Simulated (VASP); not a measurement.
# NbH3Ru3 in VASP: single point with r2SCAN

Aim: the single point of NbH3Ru3 with r2SCAN.

All numbers are computed with VASP 6.6.1; they aren't measurements. Logs are shortened: lines on timing, memory, paths and dates and some standing lists are left out, and cuts for length are marked.

## Step 1: The cell of the first run

The typed cell holds 7 atoms: a = 3.999 Å, b = 3.999 Å, c = 3.999 Å, α = 90.00°, β = 90.00°, γ = 90.00°.

## Step 2: Single point, r2SCAN

Input file POSCAR:

```
NbH3Ru3
1.0
    3.9992851379     -0.0000572876     -0.0000572876
   -0.0000572876      3.9992851379      0.0000572876
   -0.0000572876      0.0000572876      3.9992851379
Nb Ru H
1 3 3
Direct
    1.0000000000      1.0000000000      1.0000000000
    1.0000000000      0.5000000000      0.5000000000
    0.5000000000      0.0000000000      0.5000000000
    0.5000000000      0.5000000000      0.0000000000
    0.0000000000      0.0000000000      0.5000000000
    0.5000000000      0.0000000000      0.0000000000
    0.0000000000      0.5000000000      0.0000000000
```

Input file INCAR.step1:

```
SYSTEM = NbH3Ru3
  PREC = Accurate
  ENCUT = 520
  ISMEAR = 0
  SIGMA = 0.1
  LREAL = .False.
  LASPH = .True.
  NELM = 60
  NBANDS = 38
  GGA = PE
  ALGO = Normal
  EDIFF = 1E-4
  LWAVE = .True.
  LCHARG = .False.
```

Input file INCAR.step2:

```
SYSTEM = NbH3Ru3
  PREC = Accurate
  ENCUT = 520
  EDIFF = 1E-7
  ISMEAR = 0
  SIGMA = 0.1
  LREAL = .False.
  LASPH = .True.
  NELM = 60
  ALGO = Normal
  ISIF = 2
  LWAVE = .False.
  LCHARG = .True.
  METAGGA = R2SCAN
  LMIXTAU = .True.
  LELF = .True.
  LVHAR = .True.
  NBANDS = 38
  ISTART = 1
```

Input file KPOINTS:

```
Automatic mesh
0
Gamma
  8 8 8
  0 0 0
```

Potentials or basis: VASP PAW PBE potentials, release 64 (Nb_sv, Ru_pv, H).

The run is started by

```bash
> cat potpaw_PBE.64/Nb_sv/POTCAR potpaw_PBE.64/Ru_pv/POTCAR potpaw_PBE.64/H/POTCAR > POTCAR
> cp INCAR.step1 INCAR
> mpirun -np 1 vasp_std > vasp.out
> cp INCAR.step2 INCAR
> mpirun -np 1 vasp_std > vasp.out
```

OUTCAR:

```text
SYSTEM = NbH3Ru3
   PREC = Accurate
   ENCUT = 520
   EDIFF = 1E-7
   ISMEAR = 0
   LREAL = .False.
   LASPH = .True.
   NELM = 60
   ISIF = 2
   METAGGA = R2SCAN
   ISTART = 1

 ion  position               nearest neighbor table
   1  0.000  0.000  0.000-   3 2.83   4 2.83   2 2.83   2 2.83   3 2.83   4 2.83   4 2.83   2 2.83
                             3 2.83   4 2.83   3 2.83   2 2.83
   2  0.000  0.500  0.500-   5 2.00   7 2.00   7 2.00   5 2.00   1 2.83   3 2.83   1 2.83   4 2.83
                             4 2.83   3 2.83   1 2.83   1 2.83   3 2.83   4 2.83   4 2.83   3 2.83
   3  0.500  0.000  0.500-   5 2.00   6 2.00   6 2.00   5 2.00   4 2.83   1 2.83   4 2.83   2 2.83
                             1 2.83   2 2.83   4 2.83   1 2.83   2 2.83   1 2.83   2 2.83   4 2.83
   4  0.500  0.500  0.000-   6 2.00   7 2.00   6 2.00   7 2.00   3 2.83   3 2.83   1 2.83   2 2.83
                             2 2.83   1 2.83   3 2.83   1 2.83   2 2.83   1 2.83   2 2.83   3 2.83
   5  0.000  0.000  0.500-   2 2.00   3 2.00   2 2.00   3 2.00
   6  0.500  0.000  0.000-   3 2.00   4 2.00   3 2.00   4 2.00
   7  0.000  0.500  0.000-   2 2.00   4 2.00   2 2.00   4 2.00

  LATTYP: Found a trigonal (rhomboedric) cell.
 ALAT       =     3.9992851387
 COS(alpha) =     0.0000286491

  Lattice vectors:

 A1 = (  -0.0000572876,   3.9992851379,   0.0000572876)
 A2 = (  -3.9992851379,   0.0000572876,   0.0000572876)
 A3 = (  -0.0000572876,   0.0000572876,   3.9992851379)

Analysis of symmetry for initial positions (statically):
=====================================================================
 Subroutine PRICEL returns:
 Original cell was already a primitive cell.

 Routine SETGRP: Setting up the symmetry group for a
 trigonal (rhombohedral) supercell.

 Subroutine GETGRP returns: Found 12 space group operations
 (whereof 12 operations were pure point group operations)
 out of a pool of 12 trial point group operations.

The static configuration has the point symmetry D_3d.

Analysis of symmetry for dynamics (positions and initial velocities):
=====================================================================
 Subroutine PRICEL returns:
 Original cell was already a primitive cell.

 Routine SETGRP: Setting up the symmetry group for a
 trigonal (rhombohedral) supercell.

 Subroutine GETGRP returns: Found 12 space group operations
 (whereof 12 operations were pure point group operations)
 out of a pool of 12 trial point group operations.

The dynamic configuration has the point symmetry D_3d.

 Subroutine INISYM returns: Found 12 space group operations
 (whereof 12 operations are pure point group operations),
 and found     1 'primitive' translations

----------------------------------------------------------------------------------------

                                     Primitive cell

  volume of cell :      63.9657

  direct lattice vectors                    reciprocal lattice vectors
     3.999285138 -0.000057288 -0.000057288     0.250044687  0.000003582  0.000003582
    -0.000057288  3.999285138  0.000057288     0.000003582  0.250044687 -0.000003582
    -0.000057288  0.000057288  3.999285138     0.000003582 -0.000003582  0.250044687

  length of vectors
     3.999285139  3.999285139  3.999285139     0.250044687  0.250044687  0.250044687

  position of ions in fractional coordinates (direct lattice)
     0.000000000  0.000000000  0.000000000
     0.000000000  0.500000000  0.500000000
     0.500000000  0.000000000  0.500000000
     0.500000000  0.500000000  0.000000000
     0.000000000  0.000000000  0.500000000
     0.500000000  0.000000000  0.000000000
     0.000000000  0.500000000  0.000000000

  ion indices of the primitive-cell ions
   primitive index   ion index
                 1           1
                 2           2
                 3           3
                 4           4
                 5           5
                 6           6
                 7           7

----------------------------------------------------------------------------------------

 KPOINTS: Automatic mesh

Automatic generation of k-mesh.
 Grid dimensions read from file:
 generate k-points for:    8    8    8

 Generating k-lattice:

  Cartesian coordinates                     Fractional coordinates (reciprocal lattice)
     0.031255586  0.000000448  0.000000448     0.125000000  0.000000000  0.000000000
     0.000000448  0.031255586 -0.000000448     0.000000000  0.125000000  0.000000000
     0.000000448 -0.000000448  0.031255586     0.000000000  0.000000000  0.125000000

  Length of vectors
     0.031255586  0.031255586  0.031255586

  Shift w.r.t. Gamma in fractional coordinates (k-lattice)
     0.000000000  0.000000000  0.000000000

 Subroutine IBZKPT returns following result:
 ===========================================

 Found     65 irreducible k-points:

 Following reciprocal coordinates:
            Coordinates               Weight
  0.000000  0.000000  0.000000      1.000000
  0.125000  0.000000  0.000000      6.000000
  0.250000  0.000000  0.000000      6.000000
  0.375000  0.000000  0.000000      6.000000
  0.500000  0.000000  0.000000      3.000000
  0.125000  0.125000  0.000000      6.000000
[... 16 lines left out ...]
  0.250000  0.125000  0.125000      6.000000
  0.375000  0.125000  0.125000      6.000000
 [... further k-points ...]
   k-points           NKPTS =     65   k-points in BZ     NKDIM =     65   number of bands    NBANDS=     38
   number of dos      NEDOS =    301   number of ions     NIONS =      7
   total plane-waves  NPLWV =  27000
   dimension x,y,z NGX =    30 NGY =   30 NGZ =   30
   dimension x,y,z NGXF=    60 NGYF=   60 NGZF=   60
   ions per type =               1   3   3
   NGX,Y,Z   is equivalent  to a cutoff of  12.47, 12.47, 12.47 a.u.
   NGXF,Y,Z  is equivalent  to a cutoff of  24.94, 24.94, 24.94 a.u.
 SYSTEM =  NbH3Ru3
   PREC   = accura    normal or accurate (medium, high low for compatibility)
   ISTART =      1    job   : 0-new  1-cont  2-samecut
   ICHARG =      0    charge: 1-file 2-atom 10-const
   ISPIN  =      1    spin polarized calculation?
   LNONCOLLINEAR =      F non collinear calculations
   LSORBIT =      F    spin-orbit coupling
   LASPH  =      T    aspherical Exc in radial PAW
   ENCUT  =  520.0 eV  38.22 Ry    6.18 a.u.   7.44  7.44  7.44*2*pi/ulx,y,z
   NELM   =     60;   NELMIN=  2; NELMDL=  0     # of ELM steps
   EDIFF  = 0.1E-06   stopping-criterion for ELM
   LREAL  =      F    real-space projection
   EDIFFG = 0.1E-05   stopping-criterion for IOM
   NSW    =      0    number of steps for IOM
   IBRION =     -1    ionic relax: 0-MD 1-quasi-New 2-CG
   NFREE  =      0    steps in history (QN), initial steepest desc. (CG)
   ISIF   =      2    stress and relaxation
   ISYM   =      2    0-nonsym 1-usesym 2-fastsym
   POTIM  = 0.5000    time-step for ionic-motion
   TEBEG  =    0.0;   TEEND  =   0.0 temperature during run
   PSTRESS=    0.0 pullay stress
   NELECT =      58.0000    total number of electrons
   NUPDOWN=      -1.0000    fix difference up-down
   EMIN   =  10.00;   EMAX   =-10.00  energy-range for DOS
   EFERMI =   0.00;   METHOD = LEGACY
   ISMEAR =     0;   SIGMA  =   0.10  broadening in eV -4-tet -1-fermi 0-gaus
   EFERMI_NEDOS =   21; number of points for ismear=-14 and -15
   IALGO  =     38    algorithm
   IMIX   =      4    mixing-type and parameters
     AMIX     =   0.40;   BMIX     =  1.00
     AMIX_MAG =   1.60;   BMIX_MAG =  1.00
  volume/ion in A,a.u.               =       9.14        61.67
  Fermi-wavevector in a.u.,A,eV,Ry     =   1.584535  2.994337 34.160837  2.510751
  Thomas-Fermi vector in A             =   2.684138
   LORBIT       =      0    0 simple, 1 ext, 2 COOP (PROOUT), +10 PAW based schemes
   METAGGA = R2SCAN    functional components
   LHFCALC =     F    Hartree Fock is set to
   AEXX    =    0.0000 exact exchange contribution
   IVDW    =     0    specifies the selected vdW correction
   LEPSILON=     F    determine dielectric tensor
   LRPA    =     F    only Hartree local field effects (RPA)
 non-spin polarized calculation
 Gauss-broadening in eV      SIGMA  =   0.10
  energy-cutoff  :      520.00
  volume of cell :       63.97
 maximum number of plane-waves:      1751
 NGX is ok and might be reduce to    30
   NGX = 15   NGY = 15   NGZ = 15

 number of electron      57.9999999 magnetization

 Free energy of the ion-electron system (eV)
  ---------------------------------------------------
  ext. energy  EPLUGINS =         0.00000000
  ---------------------------------------------------
  free energy    TOTEN  =      -112.10846508 eV

  energy without entropy =     -112.09541858  energy(sigma->0) =     -112.10194183

 E-fermi :  12.1826     XC(G=0): -14.7962

 val. band max:       12.1803065409   @ k =   0.2500   0.2500   0.0000
 cond. band min:      12.1842364419   @ k =  -0.1250   0.1250   0.1250
 fundamental gap:      0.0039299010
 Fermi energy:        12.1825559057

 k-point     1 :       0.0000    0.0000    0.0000
  band No.  band energies     occupation
      1     -45.3248      2.00000
      2     -32.2885      2.00000
      3     -32.2885      2.00000
      4     -32.2885      2.00000
      5     -32.0706      2.00000
      6     -32.0706      2.00000
[... 30 lines left out ...]
     37      15.6292      0.00000
     38      21.0416      0.00000

 k-point     2 :       0.1250    0.0000    0.0000
  band No.  band energies     occupation
      1     -45.3248      2.00000
      2     -32.2785      2.00000
      3     -32.2785      2.00000
      4     -32.2740      2.00000
      5     -32.0738      2.00000
      6     -32.0738      2.00000
[... 30 lines left out ...]
     37      16.4959      0.00000
     38      20.5279      0.00000
[... 859 lines left out ...]
     37      17.6348      0.00000
     38      19.8366      0.00000

 k-point    24 :       0.3750    0.1250    0.1250
  band No.  band energies     occupation
      1     -45.3241      2.00000
      2     -32.2509      2.00000
      3     -32.2025      2.00000
      4     -32.1955      2.00000
      5     -32.1352      2.00000
      6     -32.0674      2.00000
[... 30 lines left out ...]
     37      18.0951      0.00000
     38      19.9491      0.00000

 [... further k-points ...]

------------------------ aborting loop because EDIFF is reached ----------------------------------------

  FORCE on cell =-STRESS in cart. coord.  units (eV):
  Direction    XX          YY          ZZ          XY          YZ          ZX
  --------------------------------------------------------------------------------------
  -------------------------------------------------------------------------------------
  Total        0.2806454      0.2806454      0.2806454      0.0020661     -0.0020661      0.0020661
  in kB        7.0294499      7.0294499      7.0294499      0.0517508     -0.0517508      0.0517508
  external PRESSURE =       7.0294499 kB  Pullay stress =       0.0000000 kB

 VOLUME and BASIS-vectors are now :
 -----------------------------------------------------------------------------
  energy-cutoff  :      520.00
  volume of cell :       63.97
      direct lattice vectors                 reciprocal lattice vectors
     3.999285138 -0.000057288 -0.000057288     0.250044687  0.000003582  0.000003582
    -0.000057288  3.999285138  0.000057288     0.000003582  0.250044687 -0.000003582
    -0.000057288  0.000057288  3.999285138     0.000003582 -0.000003582  0.250044687

 POSITION                                       TOTAL-FORCE (eV/Angst)
 -----------------------------------------------------------------------------------
      0.00000      0.00000      0.00000         0.000000      0.000000     -0.000000
     -0.00006      1.99967      1.99967        -0.000000      0.000000      0.000000
      1.99961      0.00000      1.99961         0.000000     -0.000000     -0.000000
      1.99961      1.99961      0.00000         0.000000      0.000000     -0.000000
     -0.00003      0.00003      1.99964         0.000000      0.000000     -0.000000
      1.99964     -0.00003     -0.00003         0.000000      0.000000     -0.000000
     -0.00003      1.99964      0.00003         0.000000      0.000000     -0.000000
 -----------------------------------------------------------------------------------
    total drift:                                0.000000      0.000000     -0.000000

  FREE ENERGIE OF THE ION-ELECTRON SYSTEM (eV)
  ---------------------------------------------------
  free  energy   TOTEN  =      -112.1084650803 eV

  energy  without entropy=     -112.0954185814  energy(sigma->0) =     -112.10194183
```

It took 9.4 min on 1 thread of Intel Xeon 6975P-C (Granite Rapids), shared host; peak memory 0.26 GiB.

Results:

```
Free energy            : -112.1085 eV
Pressure               : 0.7 GPa
Band gap on the k mesh : zero (bands 29 and 30 overlap by 2.10 eV)
```

Caveat: the PAW data sets were made with another functional, which shifts forces and pressure a little.
